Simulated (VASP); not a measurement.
# K2NaScF5 (a cell with a defect) in VASP: a series of runs, part 2 of 2

VASP 6.6.1. Earlier steps stand in the parts before.

## Step 4: Single point, PBE

INCAR

```
  PREC = Accurate
  ENCUT = 520
  EDIFF = 1E-7
  ISMEAR = 1
  SIGMA = 0.15
  LREAL = False
  LASPH = True
  NELM = 60
  ALGO = Normal
  ISIF = 2
  LWAVE = False
  LCHARG = False
  GGA = PE
  NBANDS = 46
```

KPOINTS

```
regular mesh
0
Gamma
  3 3 3
```

POSCAR

```
K2NaScF5
1.0
    0.0000000000      4.2513800000      4.2513800000
    4.2513800000      0.0000000000      4.2513800000
    4.2513800000      4.2513800000      0.0000000000
K Sc F Na
2 1 5 1
Direct
    0.2567476913      0.2429387634      0.2481344881
    0.7573372646      0.7465021946      0.7415148728
    0.0079997554     -0.0113513730     -0.0045738090
    0.7172523980      0.2977333242      0.1291085483
    0.2478545790      0.8115136732      0.2230426356
    0.2243838471      0.7115567181      0.8038439283
    0.2431896231      0.2234967234      0.7159109513
    0.7725026932      0.7543130701      0.2805607826
    0.5051406837      0.4936328910      0.4919078041
```

Potentials or basis: VASP PAW PBE potentials, release 64 (K_sv, Sc_sv, F, Na_pv).

Started as:

```console
$ cat potpaw_PBE.64/K_sv/POTCAR potpaw_PBE.64/Sc_sv/POTCAR potpaw_PBE.64/F/POTCAR potpaw_PBE.64/Na_pv/POTCAR > POTCAR
$ mpirun -np 1 vasp_std > vasp.out
```

OUTCAR:

```text
PREC = Accurate
   ENCUT = 520
   EDIFF = 1E-7
   ISMEAR = 1
   LREAL = False
   LASPH = True
   NELM = 60
   ISIF = 2
   GGA = PE

 ion  position               nearest neighbor table
   1  0.257  0.243  0.248-   4 2.64   5 2.70   7 2.72   6 2.75
   2  0.757  0.747  0.742-   4 2.56   8 2.70
   3  0.008  0.989  0.995-   4 2.00   6 2.01   7 2.02   5 2.02   8 2.02
   4  0.717  0.298  0.129-   3 2.00   2 2.56   1 2.64
   5  0.248  0.812  0.223-   3 2.02   9 2.26   1 2.70
   6  0.224  0.712  0.804-   3 2.01   9 2.27   1 2.75
   7  0.243  0.223  0.716-   3 2.02   9 2.28   1 2.72
   8  0.773  0.754  0.281-   3 2.02   9 2.27   2 2.70
   9  0.505  0.494  0.492-   5 2.26   8 2.27   6 2.27   7 2.28

  LATTYP: Found a face centered cubic cell.
 ALAT       =     8.5027600000

  Lattice vectors:

 A1 = (   0.0000000000,   4.2513800000,   4.2513800000)
 A2 = (   4.2513800000,   0.0000000000,   4.2513800000)
 A3 = (   4.2513800000,   4.2513800000,   0.0000000000)

Analysis of symmetry for initial positions (statically):
=====================================================================
 Subroutine PRICEL returns:
 Original cell was already a primitive cell.

 Routine SETGRP: Setting up the symmetry group for a
 face centered cubic supercell.

 Subroutine GETGRP returns: Found  1 space group operations
 (whereof  1 operations were pure point group operations)
 out of a pool of 48 trial point group operations.

The static configuration has the point symmetry C_1 .

Analysis of symmetry for dynamics (positions and initial velocities):
=====================================================================
 Subroutine PRICEL returns:
 Original cell was already a primitive cell.

 Routine SETGRP: Setting up the symmetry group for a
 face centered cubic supercell.

 Subroutine GETGRP returns: Found  1 space group operations
 (whereof  1 operations were pure point group operations)
 out of a pool of 48 trial point group operations.

The dynamic configuration has the point symmetry C_1 .

 Subroutine INISYM returns: Found  1 space group operations
 (whereof  1 operations are pure point group operations),
 and found     1 'primitive' translations

----------------------------------------------------------------------------------------

                                     Primitive cell

  volume of cell :     153.6809

  direct lattice vectors                    reciprocal lattice vectors
     0.000000000  4.251380000  4.251380000    -0.117608871  0.117608871  0.117608871
     4.251380000  0.000000000  4.251380000     0.117608871 -0.117608871  0.117608871
     4.251380000  4.251380000  0.000000000     0.117608871  0.117608871 -0.117608871

  length of vectors
     6.012359255  6.012359255  6.012359255     0.203704539  0.203704539  0.203704539

  position of ions in fractional coordinates (direct lattice)
     0.256747691  0.242938763  0.248134488
     0.757337265  0.746502195  0.741514873
     0.007999755  0.988648627  0.995426191
[... 54 lines left out ...]
  0.333333  0.000000  0.333333      2.000000
 -0.333333  0.333333  0.000000      2.000000
  0.000000 -0.333333  0.333333      2.000000
  0.333333  0.000000 -0.333333      2.000000
  0.333333  0.333333 -0.333333      2.000000
 -0.333333  0.333333 -0.333333      2.000000
  0.333333 -0.333333 -0.333333      2.000000
   k-points           NKPTS =     14   k-points in BZ     NKDIM =     14   number of bands    NBANDS=     46
   number of dos      NEDOS =    301   number of ions     NIONS =      9
   total plane-waves  NPLWV = 110592
   dimension x,y,z NGX =    48 NGY =   48 NGZ =   48
   dimension x,y,z NGXF=    96 NGYF=   96 NGZF=   96
   ions per type =               2   1   5   1
   NGX,Y,Z   is equivalent  to a cutoff of  13.27, 13.27, 13.27 a.u.
   NGXF,Y,Z  is equivalent  to a cutoff of  26.54, 26.54, 26.54 a.u.
 SYSTEM =  unknown system
   PREC   = accura    normal or accurate (medium, high low for compatibility)
   ISTART =      0    job   : 0-new  1-cont  2-samecut
   ICHARG =      2    charge: 1-file 2-atom 10-const
   ISPIN  =      1    spin polarized calculation?
   LNONCOLLINEAR =      F non collinear calculations
   LSORBIT =      F    spin-orbit coupling
   LASPH  =      T    aspherical Exc in radial PAW
   ENCUT  =  520.0 eV  38.22 Ry    6.18 a.u.  11.18 11.18 11.18*2*pi/ulx,y,z
   NELM   =     60;   NELMIN=  2; NELMDL= -5     # of ELM steps
   EDIFF  = 0.1E-06   stopping-criterion for ELM
   LREAL  =      F    real-space projection
   EDIFFG = 0.1E-05   stopping-criterion for IOM
   NSW    =      0    number of steps for IOM
   IBRION =     -1    ionic relax: 0-MD 1-quasi-New 2-CG
   NFREE  =      0    steps in history (QN), initial steepest desc. (CG)
   ISIF   =      2    stress and relaxation
   ISYM   =      2    0-nonsym 1-usesym 2-fastsym
   POTIM  = 0.5000    time-step for ionic-motion
   TEBEG  =    0.0;   TEEND  =   0.0 temperature during run
   PSTRESS=    0.0 pullay stress
   NELECT =      71.0000    total number of electrons
   NUPDOWN=      -1.0000    fix difference up-down
   EMIN   =  10.00;   EMAX   =-10.00  energy-range for DOS
   EFERMI =   0.00;   METHOD = LEGACY
   ISMEAR =     1;   SIGMA  =   0.15  broadening in eV -4-tet -1-fermi 0-gaus
   EFERMI_NEDOS =   21; number of points for ismear=-14 and -15
   IALGO  =     38    algorithm
   IMIX   =      4    mixing-type and parameters
     AMIX     =   0.40;   BMIX     =  1.00
     AMIX_MAG =   1.60;   BMIX_MAG =  1.00
  volume/ion in A,a.u.               =      17.08       115.23
  Fermi-wavevector in a.u.,A,eV,Ry     =   1.265574  2.391589 21.792161  1.601679
  Thomas-Fermi vector in A             =   2.398820
   LORBIT       =      0    0 simple, 1 ext, 2 COOP (PROOUT), +10 PAW based schemes
   GGA     = PE    functional components
   LHFCALC =     F    Hartree Fock is set to
   AEXX    =    0.0000 exact exchange contribution
   IVDW    =     0    specifies the selected vdW correction
   LEPSILON=     F    determine dielectric tensor
   LRPA    =     F    only Hartree local field effects (RPA)
 non-spin polarized calculation
 Methfessel and Paxton  Order N= 1 SIGMA  =   0.15
  energy-cutoff  :      520.00
  volume of cell :      153.68
 maximum number of plane-waves:      4152
 NGX is ok and might be reduce to    48
   NGX = 23   NGY = 23   NGZ = 23

 number of electron      71.0000000 magnetization

 Free energy of the ion-electron system (eV)
  ---------------------------------------------------
  ext. energy  EPLUGINS =         0.00000000
  ---------------------------------------------------
  free energy    TOTEN  =       -45.11306117 eV

  energy without entropy =      -45.11682124  energy(sigma->0) =      -45.11431453

 E-fermi :   3.1384     XC(G=0):  -8.6814

 val. band max:        3.1031539968   @ k =   0.3333   0.0000   0.3333
 cond. band min:       3.2772656084   @ k =  -0.3333   0.3333  -0.3333
 fundamental gap:      0.1741116116
 Fermi energy:         3.1384161457

 k-point     1 :       0.0000    0.0000    0.0000
  band No.  band energies     occupation
      1     -48.4530      2.00000
      2     -28.6056      2.00000
      3     -28.5500      2.00000
      4     -27.4101      2.00000
      5     -27.3950      2.00000
      6     -27.2262      2.00000
[... 675 lines left out ...]
     45       7.8842      0.00000
     46       8.2070      0.00000

------------------------ aborting loop because EDIFF is reached ----------------------------------------

  FORCE on cell =-STRESS in cart. coord.  units (eV):
  Direction    XX          YY          ZZ          XY          YZ          ZX
  --------------------------------------------------------------------------------------
  -------------------------------------------------------------------------------------
  Total        2.4009502      2.3866734      3.0903448      0.1731009     -0.2341823      0.1571993
  in kB       25.0307561     24.8819146     32.2179388      1.8046379     -2.4414331      1.6388582
  external PRESSURE =      27.3768698 kB  Pullay stress =       0.0000000 kB

 VOLUME and BASIS-vectors are now :
 -----------------------------------------------------------------------------
  energy-cutoff  :      520.00
  volume of cell :      153.68
      direct lattice vectors                 reciprocal lattice vectors
     0.000000000  4.251380000  4.251380000    -0.117608871  0.117608871  0.117608871
     4.251380000  0.000000000  4.251380000     0.117608871 -0.117608871  0.117608871
     4.251380000  4.251380000  0.000000000     0.117608871  0.117608871 -0.117608871

 POSITION                                       TOTAL-FORCE (eV/Angst)
 -----------------------------------------------------------------------------------
      2.08774      2.14645      2.12436        -0.049164     -0.027820      0.022199
      6.32613      6.37219      6.39339        -0.053223     -0.041853     -0.014005
      8.43506      4.26595      4.23713        -0.032646     -0.147522     -0.032966
      1.81467      3.59820      4.31509         0.282703      0.327866      0.022371
      4.39829      2.00196      4.50378         0.077309      0.047903     -0.032685
      6.44254      4.37139      3.97904        -0.096307     -0.007501      0.030076
      3.99378      4.07750      1.98406        -0.015762     -0.042011      0.097764
      4.39964      4.47697      6.49107        -0.041201     -0.064852     -0.086805
      4.18991      4.23883      4.24617        -0.071709     -0.044209     -0.005952
 -----------------------------------------------------------------------------------
    total drift:                               -0.000777     -0.000669      0.000424

  FREE ENERGIE OF THE ION-ELECTRON SYSTEM (eV)
  ---------------------------------------------------
  free  energy   TOTEN  =       -45.1130611745 eV

  energy  without entropy=      -45.1168212358  energy(sigma->0) =      -45.11431453
```

Wall time 5.6 min (1 thread of Intel Xeon Platinum 8259CL at 2.50GHz (Skylake/Cascade Lake), shared host); peak memory 0.36 GiB.

Results:

```
Free energy            : -45.1131 eV
Pressure               : 2.7 GPa
Largest force          : 0.433 eV/Å
Band gap on the k mesh : none (metal or under the smearing width)
```

Forces in eV/Å, atoms in the order of the input:
```
K   -0.049 -0.028  0.022
K   -0.053 -0.042 -0.014
Sc  -0.033 -0.148 -0.033
F    0.283  0.328  0.022
F    0.077  0.048 -0.033
F   -0.096 -0.008  0.030
F   -0.016 -0.042  0.098
F   -0.041 -0.065 -0.087
Na  -0.072 -0.044 -0.006
```

Stress tensor (GPa, compression positive):
```
 2.50  0.18  0.16
 0.18  2.49 -0.24
 0.16 -0.24  3.22
```

Levels at points of the mesh, in eV from the Fermi level:
```
           k point  band 32  band 33  band 34  band 35  band 36  band 37  band 38  band 39  band 40  band 41
(0.00, 0.00, 0.00)    -6.41    -6.34    -6.22    -6.13    -0.84     0.98     1.11     1.23     1.92     3.27
```

Caveat: the k mesh is coarse (spacing up to 0.43 Å⁻¹), so the values aren't converged; an odd number of electrons without spin polarisation forces a metal; a magnetic or distorted state may lie lower.

## Step 5: Single point, PBE

INCAR

```
SYSTEM = K2NaScF5
ALGO = Normal
EDIFF = 1E-7
ENCUT = 520
GGA = PE
ISIF = 2
ISMEAR = 1
LASPH = .True.
LCHARG = .False.
LREAL = .False.
LWAVE = .False.
NBANDS = 46
NELM = 60
PREC = Accurate
SIGMA = 0.15
```

KPOINTS

```
k-points
0
Gamma
  3 3 3
  0 0 0
```

POSCAR

```
K2NaScF5
1.0
    0.0000000000      4.2513800000      4.2513800000
    4.2513800000      0.0000000000      4.2513800000
    4.2513800000      4.2513800000      0.0000000000
K Sc F Na
2 1 5 1
Direct
    0.2437091015      0.2413818572      0.2589476829
    0.7584413767      0.7563789875      0.7438195362
    0.0143780372     -0.0143380502      0.0014086014
    0.6905609473      0.3095244368      0.0010772973
    0.2853658106      0.7901165033      0.2004997201
    0.2100502660      0.7148207170      0.8022191618
    0.2492039056      0.2225278615      0.7130182435
    0.7775185940      0.7508446669      0.2896440685
    0.5018145873      0.4982042302      0.5013796697
```

Potentials or basis: VASP PAW PBE potentials, release 64 (K_sv, Sc_sv, F, Na_pv).

Started as:

```console
$ cat potpaw_PBE.64/K_sv/POTCAR potpaw_PBE.64/Sc_sv/POTCAR potpaw_PBE.64/F/POTCAR potpaw_PBE.64/Na_pv/POTCAR > POTCAR
$ mpirun -np 1 vasp_std > vasp.out
```

OUTCAR:

```text
SYSTEM = K2NaScF5
   EDIFF = 1E-7
   ENCUT = 520
   GGA = PE
   ISIF = 2
   ISMEAR = 1
   LASPH = .True.
   LREAL = .False.
   NELM = 60
   PREC = Accurate

 ion  position               nearest neighbor table
   1  0.244  0.241  0.259-   4 2.47   7 2.69   5 2.78   6 2.80
   2  0.758  0.756  0.744-   4 2.47   8 2.69   6 2.78   5 2.80
   3  0.014  0.986  0.001-   4 1.95   6 2.02   5 2.02   8 2.03   7 2.03
   4  0.691  0.310  0.001-   3 1.95   2 2.47   1 2.47
   5  0.285  0.790  0.200-   3 2.02   9 2.22   1 2.78   2 2.80
   6  0.210  0.715  0.802-   3 2.02   9 2.22   2 2.78   1 2.80
   7  0.249  0.223  0.713-   3 2.03   9 2.27   1 2.69
   8  0.778  0.751  0.290-   3 2.03   9 2.27   2 2.69
   9  0.502  0.498  0.501-   5 2.22   6 2.22   7 2.27   8 2.27
[... 890 lines left out ...]
  external PRESSURE =      38.4732638 kB  Pullay stress =       0.0000000 kB

 VOLUME and BASIS-vectors are now :
 -----------------------------------------------------------------------------
  energy-cutoff  :      520.00
  volume of cell :      153.68
      direct lattice vectors                 reciprocal lattice vectors
     0.000000000  4.251380000  4.251380000    -0.117608871  0.117608871  0.117608871
     4.251380000  0.000000000  4.251380000     0.117608871 -0.117608871  0.117608871
     4.251380000  4.251380000  0.000000000     0.117608871  0.117608871 -0.117608871

 POSITION                                       TOTAL-FORCE (eV/Angst)
 -----------------------------------------------------------------------------------
      2.12709      2.13699      2.06231         0.003372     -0.007106     -0.016458
      6.37791      6.38668      6.44008         0.008082     -0.002033      0.018573
      4.19641      0.06711      4.25155        -0.043622      0.046701      0.001674
      1.32049      2.94042      4.25174         0.066050     -0.069008     -0.001880
      4.21149      2.06560      4.57228         0.005766      0.029684     -0.009158
      6.44951      4.30354      3.93198        -0.032983     -0.007210      0.007370
      3.97736      4.09077      2.00551         0.004837      0.007892      0.054930
      4.42351      4.53691      6.49765        -0.007449     -0.003784     -0.055133
      4.24961      4.26496      4.25146        -0.004054      0.004865      0.000082
 -----------------------------------------------------------------------------------
    total drift:                                0.000384     -0.000397     -0.000100

  FREE ENERGIE OF THE ION-ELECTRON SYSTEM (eV)
  ---------------------------------------------------
  free  energy   TOTEN  =       -44.7535339200 eV

  energy  without entropy=      -44.7507024506  energy(sigma->0) =      -44.75259010
```

stdout:

```text
POSCAR found type information on POSCAR K ScF Na
 POSCAR found :  4 types and       9 ions
 scaLAPACK will be used
 LDA part: xc-table for (Slater+PW92), standard interpolation
 POSCAR, INCAR and KPOINTS ok, starting setup
 FFT: planning ... GRIDC
 FFT: planning ... GRID_SOFT
 FFT: planning ... GRID
 WAVECAR not read
 entering main loop
```

It took 3.2 min on 1 thread of Intel Xeon Platinum 8259CL at 2.50GHz (Skylake/Cascade Lake), shared host; peak memory 0.36 GiB.

What came out:

| Property | Result |
| --- | --- |
| Free energy | -44.7535 eV |
| Pressure | 3.8 GPa |
| Largest force | 0.096 eV/Å |
| Band gap on the k mesh | none (metal or under the smearing width) |

Forces in eV/Å, atoms in the order of the input:
```
K    0.003 -0.007 -0.016
K    0.008 -0.002  0.019
Sc  -0.044  0.047  0.002
F    0.066 -0.069 -0.002
F    0.006  0.030 -0.009
F   -0.033 -0.007  0.007
F    0.005  0.008  0.055
F   -0.007 -0.004 -0.055
Na  -0.004  0.005  0.000
```

Stress tensor (GPa, compression positive):
```
 3.50 -0.77  0.00
-0.77  3.50 -0.01
 0.00 -0.01  4.55
```

Levels at points of the mesh, in eV from the Fermi level:
```
           k point  band 33  band 34  band 35  band 36  band 37  band 38
(0.00, 0.00, 0.00)    -6.49    -6.39    -6.29    -0.94     0.87     1.22
```

Caveat: the k mesh is coarse (spacing up to 0.43 Å⁻¹), so the values aren't converged; an odd number of electrons without spin polarisation forces a metal; a magnetic or distorted state may lie lower.

## Step 6: Single point, PBE

INCAR

```
SYSTEM = K2NaScF5
PREC = Accurate ; ENCUT = 520
EDIFF = 1E-6 ; ISMEAR = 1
SIGMA = 0.15 ; LREAL = .FALSE.
LASPH = .TRUE. ; NELM = 80
ALGO = Normal ; ISIF = 2
LWAVE = .FALSE. ; LCHARG = .FALSE.
GGA = PE ; NBANDS = 46
```

KPOINTS

```
regular mesh
0
G
  3 3 3
  0 0 0
```

POSCAR

```
K2NaScF5
1.0
    0.0000000000      4.2513800000      4.2513800000
    4.2513800000      0.0000000000      4.2513800000
    4.2513800000      4.2513800000      0.0000000000
K Sc F Na
2 1 5 1
Direct
    0.2534433525      0.2426767308      0.2612645776
    0.7570878162      0.7434082580      0.7547189383
    0.0113220884     -0.0078286345      0.0073725473
    0.7025594042      0.2820354802     -0.1277389930
    0.2883735399      0.7759594532      0.1989835065
    0.1885452488      0.7524724913      0.7797403431
    0.2453475107      0.2279032926      0.7223650909
    0.7764701109      0.7571333308      0.2869544713
    0.5065278804      0.4948257977      0.5109168082
```

Potentials or basis: VASP PAW PBE potentials, release 64 (K_sv, Sc_sv, F, Na_pv).

Started as:

```console
$ cat potpaw_PBE.64/K_sv/POTCAR potpaw_PBE.64/Sc_sv/POTCAR potpaw_PBE.64/F/POTCAR potpaw_PBE.64/Na_pv/POTCAR > POTCAR
$ mpirun -np 1 vasp_std > vasp.out
```

Wall time 3.8 min (1 thread of Intel Xeon Platinum 8259CL at 2.50GHz (Skylake/Cascade Lake), shared host); peak memory 0.37 GiB.

It converged, with:

* Free energy: -45.1176 eV
* Pressure: 2.7 GPa
* Largest force: 0.422 eV/Å
* Band gap on the k mesh: none (metal or under the smearing width)

Forces in eV/Å, atoms in the order of the input:
```
K    0.041  0.055  0.018
K    0.025  0.049 -0.026
Sc   0.152  0.024  0.033
F   -0.322 -0.273 -0.020
F    0.009  0.096 -0.031
F   -0.057 -0.078  0.032
F    0.065  0.041  0.090
F    0.042  0.017 -0.102
Na   0.045  0.069  0.006
```

Stress tensor (GPa, compression positive):
```
 2.47  0.19 -0.24
 0.19  2.48  0.16
-0.24  0.16  3.20
```

Levels at points of the mesh, in eV from the Fermi level:
| k point | band 34 | band 35 | band 36 | band 37 | band 38 | band 39 |
| --- | --- | --- | --- | --- | --- | --- |
| (0.00, 0.00, 0.00) | -6.22 | -6.12 | -0.84 | 0.98 | 1.11 | 1.23 |

Caveat: the k mesh is coarse (spacing up to 0.43 Å⁻¹), so the values aren't converged; an odd number of electrons without spin polarisation forces a metal; a magnetic or distorted state may lie lower.
